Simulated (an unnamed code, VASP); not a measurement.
# C (Diamond): VASP beside the unnamed code, part 2 of 2

One calculation is typed for both programs; each brings its own data sets. How far apart do they land? The structure shown comes from an earlier run, which isn't shown and may have moved the atoms alone.

VASP 6.6.1 and the unnamed code.

So far: The starting structure; the unnamed code: elastic constants, LDA.

## Step 3: VASP: elastic constants, LDA

Level of this step: LDA; plane waves and PAW (C) (VASP).

The same cell, functional (in two slightly different forms) and mesh now go to VASP, with its own data sets.

Lines of VASP's logs that name or quote its potential files are left out.

Input file INCAR:

```
SYSTEM = C
PREC = Accurate
ENCUT = 600
EDIFF = 1E-08
NELM = 120
ISMEAR = 0
SIGMA = 0.01
LREAL = .FALSE.
ALGO = Normal
GGA = PW92
NBANDS = 10
LORBIT = 11
LWAVE = .FALSE.
LCHARG = .FALSE.
ISIF = 3
IBRION = 6
NFREE = 2
POTIM = 0.015
NSW = 1
LASPH = .TRUE.
GGA_COMPAT = .FALSE.
EFERMI = MIDGAP
```

Input file POSCAR:

```
C
1.0
    0.0000000000      1.7690216280      1.7690216280
    1.7690216280      0.0000000000      1.7690216280
    1.7690216280      1.7690216280      0.0000000000
C
2
Direct
    0.0000000000      0.0000000000      0.0000000000
    0.2500000000      0.2500000000      0.2500000000
```

Input file KPOINTS:

```
Automatic mesh
0
Gamma
12 12 12
0 0 0
```

The projector-augmented-wave data sets are C (LDA family, release 64).

Launch:

```console
$ mpirun -np 1 vasp_std
```

Log:

```text
[banner, memory and clock lines left out]
running    1 mpi-ranks, on    1 nodes
 distrk:  each k-point on    1 cores,    1 groups
 distr:  one band on    1 cores,    1 groups

 POSCAR found type information on POSCAR C
 POSCAR found :  1 types and       2 ions
|                                                                             |
|               ----> ADVICE to this user running VASP <----                  |
|                                                                             |
|     You enforced a specific xc type in the INCAR file but a different       |
|     [... a line on the potential file left out ...]
|     I HOPE YOU KNOW WHAT YOU ARE DOING!                                     |
|                                                                             |

 LDA part: xc-table for (Slater(with rela. corr.)+PW92), standard interpolation
 POSCAR, INCAR and KPOINTS ok, starting setup
 FFT: planning ... GRIDC
 FFT: planning ... GRID_SOFT
 FFT: planning ... GRID
 WAVECAR not read
 entering main loop
       N       E                     dE             d eps       ncg     rms          rms(c)
DAV:   1     0.178231919980E+00    0.17823E+00   -0.52071E+03  1456   0.878E+02
DAV:   2    -0.207230585860E+02   -0.20901E+02   -0.20285E+02  1992   0.133E+02
DAV:   3    -0.211340239385E+02   -0.41097E+00   -0.40934E+00  1688   0.151E+01
DAV:   4    -0.211349800604E+02   -0.95612E-03   -0.95609E-03  1586   0.851E-01
DAV:   5    -0.211349815542E+02   -0.14938E-05   -0.14938E-05  1622   0.326E-02    0.585E+00
DAV:   6    -0.204998635298E+02    0.63512E+00   -0.36423E-01  1492   0.446E+00    0.339E+00
DAV:   7    -0.202787105916E+02    0.22115E+00   -0.42805E-01  1562   0.485E+00    0.743E-01
DAV:   8    -0.202785194889E+02    0.19110E-03   -0.90159E-03  1538   0.860E-01    0.265E-02
DAV:   9    -0.202785072663E+02    0.12223E-04   -0.33859E-05  1612   0.495E-02    0.194E-02
DAV:  10    -0.202785086594E+02   -0.13931E-05   -0.18151E-06  1582   0.122E-02    0.452E-03
DAV:  11    -0.202785085917E+02    0.67718E-07   -0.59793E-08  1654   0.202E-03    0.747E-04
DAV:  12    -0.202785085806E+02    0.11119E-07   -0.13932E-09   876   0.373E-04    0.148E-04
DAV:  13    -0.202785085784E+02    0.21976E-08   -0.85528E-11   790   0.984E-05
   1 F= -.20278509E+02 E0= -.20278509E+02  d E =0.000000E+00
[... from here on, the cycles between the ionic steps are left out ...]
   2 F= -.20267622E+02 E0= -.20267622E+02  d E =0.000000E+00
   3 F= -.20272430E+02 E0= -.20272430E+02  d E =0.000000E+00
   6 F= -.20267622E+02 E0= -.20267622E+02  d E =0.000000E+00
   7 F= -.20272430E+02 E0= -.20272430E+02  d E =0.000000E+00
   8 F= -.20273899E+02 E0= -.20273899E+02  d E =0.000000E+00
   9 F= -.20273899E+02 E0= -.20273899E+02  d E =0.000000E+00
  10 F= -.20273899E+02 E0= -.20273899E+02  d E =0.000000E+00
  11 F= -.20273899E+02 E0= -.20273899E+02  d E =0.000000E+00
  12 F= -.20273899E+02 E0= -.20273899E+02  d E =0.000000E+00
  13 F= -.20273899E+02 E0= -.20273899E+02  d E =0.000000E+00
  14 F= -.20274186E+02 E0= -.20274186E+02  d E =0.000000E+00
 Finite differences progress:
  Degree of freedom:   7/  7
  Displacement:        1/  2
  Total:              13/ 14
 bond charge predicted
       N       E                     dE             d eps       ncg     rms          rms(c)
DAV:   1    -0.202752346675E+02   -0.10488E-02   -0.12633E+00  5640   0.847E+00    0.263E-01
DAV:   2    -0.202747394507E+02    0.49522E-03   -0.67800E-03  6322   0.772E-01    0.154E-01
DAV:   3    -0.202741936472E+02    0.54580E-03   -0.12572E-03  6164   0.278E-01    0.174E-02
DAV:   4    -0.202741895178E+02    0.41294E-05   -0.55349E-05  6244   0.703E-02    0.105E-02
DAV:   5    -0.202741858286E+02    0.36892E-05   -0.90533E-06  6132   0.214E-02    0.891E-04
DAV:   6    -0.202741858611E+02   -0.32445E-07   -0.40240E-07  6282   0.568E-03    0.456E-04
DAV:   7    -0.202741858581E+02    0.29625E-08   -0.64381E-09  3986   0.604E-04
  15 F= -.20274186E+02 E0= -.20274186E+02  d E =0.000000E+00
 Finite differences progress:
  Degree of freedom:   7/  7
  Displacement:        2/  2
  Total:              14/ 14
```

OUTCAR, selected parts (step 3):

```text
ion  position               nearest neighbor table
   1  0.000  0.000  0.000-   2 1.53   2 1.53   2 1.53   2 1.53
   2  0.250  0.250  0.250-   1 1.53   1 1.53   1 1.53   1 1.53

  LATTYP: Found a face centered cubic cell.
 ALAT       =     3.5380432560

 Subroutine GETGRP returns: Found 48 space group operations
 (whereof 24 operations were pure point group operations)

The static configuration has the point symmetry T_d .
 The point group associated with its full space group is O_h .

 Found     72 irreducible k-points:

   k-points           NKPTS =     72   k-points in BZ     NKDIM =     72   number of bands    NBANDS=     10

   dimension x,y,z NGX =    20 NGY =   20 NGZ =   20
   dimension x,y,z NGXF=    40 NGYF=   40 NGZF=   40

   ENCUT  =  600.0 eV  44.10 Ry    6.64 a.u.   5.00  5.00  5.00*2*pi/ulx,y,z

   NELECT =       8.0000    total number of electrons

 k-points in reciprocal lattice and weights: Automatic mesh
   0.00000000  0.00000000  0.00000000       0.001
   0.08333333  0.00000000  0.00000000       0.005
   0.16666667  0.00000000  0.00000000       0.005
   0.25000000  0.00000000  0.00000000       0.005
   0.33333333  0.00000000  0.00000000       0.005
   0.41666667  0.00000000  0.00000000       0.005
   0.50000000  0.00000000  0.00000000       0.002
   0.08333333  0.08333333  0.00000000       0.003
   0.16666667  0.08333333  0.00000000       0.014
[...]
-0.33333333  0.50000000  0.16666667       0.007
  -0.25000000  0.50000000  0.25000000       0.003

 average (electrostatic) potential at core
       1 -49.1654       2 -49.1654

 E-fermi :  12.2808

 k-point     1 :       0.0000    0.0000    0.0000
  band No.  band energies     occupation
      1     -11.5678      2.00000
      2       9.8367      2.00000
      3      10.0744      2.00000
      4      10.3055      2.00000
      5      15.4799      0.00000
      6      15.6812      0.00000
      7      15.8936      0.00000
      8      24.1856      0.00000
      9      29.4041      0.00000
    ...

 k-point     2 :       0.0833    0.0000    0.0000
  band No.  band energies     occupation
      1     -11.3726      2.00000
      2       8.9383      2.00000
      3       9.5272      2.00000
      4       9.8339      2.00000
      5      16.0009      0.00000
      6      16.3086      0.00000
      7      16.3697      0.00000
      8      24.2926      0.00000
      9      29.7218      0.00000
    ...

 k-point     3 :       0.1667    0.0000    0.0000
  band No.  band energies     occupation
      1     -10.7889      2.00000
      2       6.3560      2.00000
      3       8.8438      2.00000
      4       9.1158      2.00000
      5      16.9099      0.00000
      6      17.2230      0.00000
      7      17.5804      0.00000
      8      24.5951      0.00000
      9      30.3926      0.00000
    ...

  Total       -0.1649414     -0.1605015     -0.1605015      0.0000000     -0.0595683      0.0000000
  in kB      -23.8677120    -23.2252355    -23.2252355      0.0000000     -8.6197872      0.0000000
  external PRESSURE =     -23.4393943 kB  Pullay stress =       0.0000000 kB

  energy-cutoff  :      600.00
  volume of cell :       11.07
      direct lattice vectors                 reciprocal lattice vectors
     0.000000000  1.769021628  1.769021628    -0.282642107  0.282642107  0.282642107
     1.769021628  0.000000000  1.769021628     0.282642107 -0.282642107  0.282642107
     1.769021628  1.769021628  0.000000000     0.282642107  0.282642107 -0.282642107

 POSITION                                       TOTAL-FORCE (eV/Angst)
 -----------------------------------------------------------------------------------
     -0.01500      0.00000      0.00000         0.576228      0.000000      0.000000
      0.88451      0.88451      0.88451        -0.576228      0.000000      0.000000
 -----------------------------------------------------------------------------------
    total drift:                                0.000011     -0.000000     -0.000001

  FREE ENERGIE OF THE ION-ELECTRON SYSTEM (eV)
  ---------------------------------------------------
  free  energy   TOTEN  =       -20.2741858581 eV

  energy  without entropy=      -20.2741858581  energy(sigma->0) =      -20.27418586

  SYMMETRIZED ELASTIC MODULI (kBar)
 Direction    XX          YY          ZZ          XY          YZ          ZX
 --------------------------------------------------------------------------------
 XX       10932.5968   1435.0690   1435.0690     -0.0000      0.0000      0.0000
 YY        1435.0690  10932.5968   1435.0690      0.0000     -0.0000     -0.0000
 ZZ        1435.0690   1435.0690  10932.5968      0.0000      0.0000     -0.0000
 XY          -0.0000      0.0000      0.0000   5929.8615      0.0000      0.0000
 YZ           0.0000     -0.0000      0.0000      0.0000   5929.8615      0.0000
 ZX           0.0000     -0.0000     -0.0000      0.0000      0.0000   5929.8615
 --------------------------------------------------------------------------------

 Eigenvectors and eigenvalues of the dynamical matrix
 ----------------------------------------------------

   1 f  =   39.539528 THz   248.434178 2PiTHz 1318.896672 cm-1   163.522273 meV
             X         Y         Z           dx          dy          dz
      0.000000  0.000000  0.000000     0.000000   -0.707107    0.000000
      0.884511  0.884511  0.884511     0.000000    0.707107    0.000000

   2 f  =   39.539528 THz   248.434178 2PiTHz 1318.896672 cm-1   163.522273 meV
             X         Y         Z           dx          dy          dz
      0.000000  0.000000  0.000000    -0.707107    0.000000    0.000000
      0.884511  0.884511  0.884511     0.707107    0.000000    0.000000

   3 f  =   39.539528 THz   248.434178 2PiTHz 1318.896672 cm-1   163.522273 meV
             X         Y         Z           dx          dy          dz
      0.000000  0.000000  0.000000     0.000000    0.000000   -0.707107
      0.884511  0.884511  0.884511     0.000000    0.000000    0.707107

   4 f  =    0.000000 THz     0.000000 2PiTHz    0.000000 cm-1     0.000000 meV
             X         Y         Z           dx          dy          dz
      0.000000  0.000000  0.000000     0.707107    0.000000    0.000000
      0.884511  0.884511  0.884511     0.707107    0.000000    0.000000

   5 f  =    0.000000 THz     0.000000 2PiTHz    0.000000 cm-1     0.000000 meV
             X         Y         Z           dx          dy          dz
      0.000000  0.000000  0.000000     0.000000    0.707107    0.000000
      0.884511  0.884511  0.884511     0.000000    0.707107    0.000000

   6 f  =    0.000000 THz     0.000000 2PiTHz    0.000000 cm-1     0.000000 meV
             X         Y         Z           dx          dy          dz
      0.000000  0.000000  0.000000     0.000000    0.000000    0.707107
      0.884511  0.884511  0.884511     0.000000    0.000000    0.707107

 ELASTIC MODULI CONTR FROM IONIC RELAXATION (kBar)
 Direction    XX          YY          ZZ          XY          YZ          ZX
 --------------------------------------------------------------------------------
 XX           0.0000      0.0000      0.0000      0.0000      0.0000      0.0000
 YY           0.0000      0.0000      0.0000      0.0000      0.0000      0.0000
 ZZ           0.0000      0.0000      0.0000      0.0000      0.0000      0.0000
 XY           0.0000      0.0000      0.0000    -59.4494      0.0000      0.0000
 YZ           0.0000      0.0000      0.0000      0.0000    -59.4494      0.0000
 ZX           0.0000      0.0000      0.0000      0.0000      0.0000    -59.4494
 --------------------------------------------------------------------------------

 TOTAL ELASTIC MODULI (kBar)
 Direction    XX          YY          ZZ          XY          YZ          ZX
 --------------------------------------------------------------------------------
 XX       10932.5968   1435.0690   1435.0690     -0.0000      0.0000      0.0000
 YY        1435.0690  10932.5968   1435.0690      0.0000     -0.0000     -0.0000
 ZZ        1435.0690   1435.0690  10932.5968      0.0000      0.0000     -0.0000
 XY          -0.0000      0.0000      0.0000   5870.4121      0.0000      0.0000
 YZ           0.0000     -0.0000      0.0000      0.0000   5870.4121      0.0000
 ZX           0.0000     -0.0000     -0.0000      0.0000      0.0000   5870.4121
 --------------------------------------------------------------------------------

 total charge
# of ion       s       p       d       tot
------------------------------------------
    1        0.821   1.780   0.000   2.601
    2        0.821   1.780   0.000   2.601
--------------------------------------------------
tot          1.642   3.561   0.000   5.202

[... 3 further parts left out ...]
```

CONTCAR:

```
C
   1.00000000000000
     0.0000000000000000    1.7690216280000000    1.7690216280000000
     1.7690216280000000    0.0000000000000000    1.7690216280000000
     1.7690216280000000    1.7690216280000000    0.0000000000000000
  C
     2
Direct
     0.0042396316027404   -0.0042396316027404   -0.0042396316027404
     0.2500000000000000    0.2500000000000000    0.2500000000000000
```

The last energy, forces, stress and levels in OUTCAR belong to the last displaced cell, not to the cell of POSCAR.

Levels, forces or a CONTCAR printed for this step are those of its last displaced cell, not of the structure at rest.

## Step 4: Comparison

Known differences besides the potentials themselves: fixed occupations in the unnamed code, narrow Gaussian smearing in VASP; the cutoff is 1006.82 eV in the unnamed code and 600 eV in VASP; VASP's log shows a relativistic correction to its local exchange, the unnamed code's none; VASP takes each elastic constant from one size of strain, the unnamed code from those that its log lists; the unnamed code's log warns that its cutoff lies below the recommended one. Total energies have different zeros and are not compared.

Both answers:

| quantity | unnamed code | VASP | difference |
| --- | --- | --- | --- |
| C11 (GPa) | 1099.8 | 1093.3 | +0.59 % |
| C22 (GPa) | 1099.8 | 1093.3 | +0.59 % |
| C33 (GPa) | 1099.8 | 1093.3 | +0.59 % |
| C12 (GPa) | 149.9 | 143.5 | +4.44 % |
| C13 (GPa) | 149.9 | 143.5 | +4.44 % |
| C23 (GPa) | 149.9 | 143.5 | +4.44 % |
| C44 (GPa) | 593.0 | 587.0 | +1.02 % |
| C55 (GPa) | 593.0 | 587.0 | +1.02 % |
| C66 (GPa) | 593.0 | 587.0 | +1.02 % |

## Step 5: Results

- difference in C12 (elastic constants, LDA): 4.4 %

In words: The difference in C12 is 4.4 % (elastic constants, LDA), within the 5 % picked in this series as the mark of a large difference. Such differences can come from data sets, numerical settings and the points named under the comparisons, not from the functional's error against experiment.

[Lines on the potential files, build, host, timing and source positions are cut from VASP's logs without a mark.]

[Logs are printed without paths, hosts, clocks, repeated set-up lines and the standing remarks that a program may print on its own settings, such as how far it seeks lower states.]

[Hosts, paths, dates, database ids (printed as entryN), source tags and the programs' standing remarks are cut or masked in the printed files.]

[VASP runs that did not converge can be left out without a line of their own.]
